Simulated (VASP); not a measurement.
# LaMnSi2 (Cmcm) in VASP: single point with PBEsol

Aim: the single point of LaMnSi2 with PBEsol.

All numbers are computed with VASP 6.6.1; they aren't measurements. Logs are shortened: lines on timing, memory, paths and dates and some standing lists are left out, and cuts for length are marked.

## 1. The cell of the first run

It takes space group Cmcm (No. 63, orthorhombic). The conventional cell has a = 4.191 Å, b = 17.680 Å, c = 4.073 Å, α = 90.00°, β = 90.00°, γ = 90.00°. La (site symmetry m2m) has 11 Si at 3.11 to 3.73 Å and 4 Mn at 3.28 to 3.30 Å and 6 La at 4.07 to 4.24 Å within 4.3 Å. Within 3.1 Å of Mn (site symmetry m2m) lie 4 Si at 2.33 to 2.42 Å and 4 Mn at 2.92 Å. Within 3.2 Å of Si (site symmetry m2m) lie 3 Si at 2.46 to 2.58 Å and 4 La at 3.11 Å. Within 3.1 Å of Si (site symmetry m2m) lie 4 Mn at 2.33 to 2.42 Å and 1 Si at 2.46 Å.

## 2. Single point, PBEsol, collinear spin, antiferromagnetic start

File INCAR:

```
SYSTEM = LaMnSi2
ALGO = Normal ; EDIFF = 1E-7
ENCUT = 520 ; GGA = PS
ISIF = 2 ; ISMEAR = -1
ISPIN = 2 ; KPAR = 4
LASPH = .True. ; LCHARG = .False.
LMAXMIX = 6 ; LORBIT = 11
LREAL = .False. ; LWAVE = .False.
MAGMOM = 0 0 3.5 -3.5 0 0 0 0 ; NBANDS = 46
NELM = 150 ; PREC = Accurate
SIGMA = 0.1
```

File KPOINTS:

```
k-points
0
Gamma
  8 8 8
  0 0 0
```

File POSCAR:

```
LaMnSi2
1.0
    2.0955000000     -8.8400000000      0.0000000000
    2.0955000000      8.8400000000      0.0000000000
    0.0000000000      0.0000000000      4.0730000000
La Mn Si
2 2 4
Direct
    0.8948000000      0.1052000000      0.2500000000
    0.1052000000      0.8948000000      0.7500000000
    0.2522000000      0.7478000000      0.2500000000
    0.7478000000      0.2522000000      0.7500000000
    0.5450000000      0.4550000000      0.2500000000
    0.4550000000      0.5450000000      0.7500000000
    0.6840000000      0.3160000000      0.2500000000
    0.3160000000      0.6840000000      0.7500000000
```

Potentials or basis: VASP PAW PBE potentials, release 64 (La, Mn_pv, Si).

On the command line:

```sh
$ cat potpaw_PBE.64/La/POTCAR potpaw_PBE.64/Mn_pv/POTCAR potpaw_PBE.64/Si/POTCAR > POTCAR
$ mpirun -np 4 vasp_std > vasp.out
```

OUTCAR:

```text
SYSTEM = LaMnSi2
   EDIFF = 1E-7
   ENCUT = 520
   GGA = PS
   ISIF = 2
   ISMEAR = -1
   ISPIN = 2
   LASPH = .True.
   LORBIT = 11
   LREAL = .False.
   NELM = 150
   PREC = Accurate

 ion  position               nearest neighbor table
   1  0.895  0.105  0.250-   6 3.11   6 3.11   6 3.11   6 3.11   8 3.24   8 3.24   8 3.24   8 3.24
                             3 3.28   3 3.28   4 3.30   4 3.30   5 3.38   5 3.38
   2  0.105  0.895  0.750-   5 3.11   5 3.11   5 3.11   5 3.11   7 3.24   7 3.24   7 3.24   7 3.24
                             4 3.28   4 3.28   3 3.30   3 3.30   6 3.38   6 3.38
   3  0.252  0.748  0.250-   8 2.33   8 2.33   7 2.42   7 2.42   4 2.92   4 2.92   4 2.92   4 2.92
                             1 3.28   1 3.28   2 3.30   2 3.30
   4  0.748  0.252  0.750-   7 2.33   7 2.33   8 2.42   8 2.42   3 2.92   3 2.92   3 2.92   3 2.92
                             2 3.28   2 3.28   1 3.30   1 3.30
   5  0.545  0.455  0.250-   7 2.46   6 2.58   6 2.58   2 3.11   2 3.11   2 3.11   2 3.11   1 3.38
                             1 3.38
   6  0.455  0.545  0.750-   8 2.46   5 2.58   5 2.58   1 3.11   1 3.11   1 3.11   1 3.11   2 3.38
                             2 3.38
   7  0.684  0.316  0.250-   4 2.33   4 2.33   3 2.42   3 2.42   5 2.46   2 3.24   2 3.24   2 3.24
                             2 3.24
   8  0.316  0.684  0.750-   3 2.33   3 2.33   4 2.42   4 2.42   6 2.46   1 3.24   1 3.24   1 3.24
                             1 3.24

  LATTYP: Found a base centered orthorhombic cell.
 ALAT       =     4.1910000000
 B/A-ratio  =     4.2185635886
 C/A-ratio  =     0.9718444285

  Lattice vectors:

 A1 = (   2.0955000000,  -8.8400000000,   0.0000000000)
 A2 = (   2.0955000000,   8.8400000000,   0.0000000000)
 A3 = (   0.0000000000,   0.0000000000,   4.0730000000)

Analysis of symmetry for initial positions (statically):
=====================================================================
 Subroutine PRICEL returns:
 Original cell was already a primitive cell.

 Routine SETGRP: Setting up the symmetry group for a
 base centered orthorhombic supercell.

 Subroutine GETGRP returns: Found  8 space group operations
 (whereof  4 operations were pure point group operations)
 out of a pool of  8 trial point group operations.

The static configuration has the point symmetry C_2h.
 The point group associated with its full space group is D_2h.

Analysis of symmetry for dynamics (positions and initial velocities):
=====================================================================
 Subroutine PRICEL returns:
 Original cell was already a primitive cell.

 Routine SETGRP: Setting up the symmetry group for a
 base centered orthorhombic supercell.
[... 184 lines left out ...]

 val. band max:        8.7054263152   @ k =  -0.3750   0.2500   0.0000
 cond. band min:       8.7102701892   @ k =  -0.2500   0.1250   0.3750
 fundamental gap:      0.0048438739
 Fermi energy:         8.7069340157

 spin component 1

 k-point     1 :       0.0000    0.0000    0.0000
  band No.  band energies     occupation
      1     -39.9886      1.00000
      2     -39.9323      1.00000
      3     -39.8168      1.00000
      4     -37.7769      1.00000
      5     -37.7272      1.00000
      6     -37.6479      1.00000
[... 1117 lines left out ...]
     43      11.3351      0.00000
     44      11.3737      0.00000

 [... further k-points ...]

 spin component 2

 k-point     1 :       0.0000    0.0000    0.0000
  band No.  band energies     occupation
      1     -39.9886      1.00000
      2     -39.9323      1.00000
      3     -39.8168      1.00000
      4     -37.7769      1.00000
      5     -37.7272      1.00000
      6     -37.6479      1.00000
[... 1117 lines left out ...]
     43      11.3351      0.00000
     44      11.3737      0.00000

 [... further k-points ...]

 [bands above 44 left out]

------------------------ aborting loop because EDIFF is reached ----------------------------------------

  FORCE on cell =-STRESS in cart. coord.  units (eV):
  Direction    XX          YY          ZZ          XY          YZ          ZX
  --------------------------------------------------------------------------------------
  -------------------------------------------------------------------------------------
  Total       -2.6936728     -3.4029813     -2.2315328      0.0000000      0.0000000      0.0000000
  in kB      -28.6003329    -36.1314848    -23.6935170      0.0000000      0.0000000      0.0000000
  external PRESSURE =     -29.4751116 kB  Pullay stress =       0.0000000 kB

 VOLUME and BASIS-vectors are now :
 -----------------------------------------------------------------------------
  energy-cutoff  :      520.00
  volume of cell :      150.90
      direct lattice vectors                 reciprocal lattice vectors
     2.095500000 -8.840000000  0.000000000     0.238606538 -0.056561086  0.000000000
     2.095500000  8.840000000  0.000000000     0.238606538  0.056561086  0.000000000
     0.000000000  0.000000000  4.073000000     0.000000000  0.000000000  0.245519273

 POSITION                                       TOTAL-FORCE (eV/Angst)
 -----------------------------------------------------------------------------------
      2.09550     -6.98006      1.01825         0.000000     -0.162836      0.000000
      2.09550      6.98006      3.05475         0.000000      0.162836      0.000000
      2.09550      4.38110      1.01825         0.000000      0.434655      0.000000
      2.09550     -4.38110      3.05475         0.000000     -0.434655     -0.000000
      2.09550     -0.79560      1.01825         0.000000      1.474685      0.000000
      2.09550      0.79560      3.05475         0.000000     -1.474685      0.000000
      2.09550     -3.25312      1.01825         0.000000     -0.024787      0.000000
      2.09550      3.25312      3.05475         0.000000      0.024787      0.000000
 -----------------------------------------------------------------------------------
    total drift:                               -0.000000     -0.000000      0.000000

  FREE ENERGIE OF THE ION-ELECTRON SYSTEM (eV)
  ---------------------------------------------------
  free  energy   TOTEN  =       -57.7927771414 eV

  energy  without entropy=      -57.5701758732  energy(sigma->0) =      -57.68147651

 total charge

# of ion       s       p       d       f       tot
--------------------------------------------------
    1        2.033   5.626   0.795   0.135   8.589
    2        2.033   5.626   0.795   0.135   8.589
    3        0.333   6.315   5.148   0.000  11.796
    4        0.333   6.315   5.148   0.000  11.796
    5        0.774   0.858   0.000   0.000   1.632
    6        0.774   0.858   0.000   0.000   1.632
    7        0.768   0.927   0.000   0.000   1.695
    8        0.768   0.927   0.000   0.000   1.695
--------------------------------------------------
tot          7.815  27.451  11.886   0.271  47.423

 magnetization (x)

# of ion       s       p       d       f       tot
--------------------------------------------------
    1       -0.000  -0.001   0.000  -0.000  -0.001
    2        0.000   0.001  -0.000   0.000   0.001
    3        0.023   0.039   2.085   0.000   2.148
    4       -0.023  -0.039  -2.085   0.000  -2.148
    5        0.002  -0.001   0.000   0.000   0.001
    6       -0.002   0.001   0.000   0.000  -0.001
    7        0.003   0.002   0.000   0.000   0.005
    8       -0.003  -0.002   0.000   0.000  -0.005
--------------------------------------------------
tot          0.000   0.000   0.000   0.000   0.000
```

Wall time 13 min (4 MPI ranks of Intel Xeon 6975P-C (Granite Rapids), shared host); peak memory 1.3 GiB.

Results:

| Item | Value |
| --- | --- |
| Free energy | -57.7928 eV |
| Pressure | -2.9 GPa |
| Largest force | 1.475 eV/Å |
| Band gap on the k mesh | zero (filled and empty bands overlap) |
| Net moment | 0.00 μB per cell |
| Site moments | La -0.00, +0.00; Mn +2.15, -2.15; Si +0.00, -0.00, +0.01, -0.01 μB |
| Valence electrons inside the program's atomic spheres | La 8.59; Mn 11.80; Si 1.63, 1.70 (each value once) |

Forces on the atoms (eV/Å):
```
La   0.000 -0.163  0.000
La   0.000  0.163  0.000
Mn   0.000  0.435  0.000
Mn   0.000 -0.435  0.000
Si   0.000  1.475  0.000
Si   0.000 -1.475  0.000
Si   0.000 -0.025  0.000
Si   0.000  0.025  0.000
```

Caveat: the PAW data sets were made with another functional, which shifts forces and pressure a little; spin-orbit coupling is left out, which moves the levels of the heavy elements.
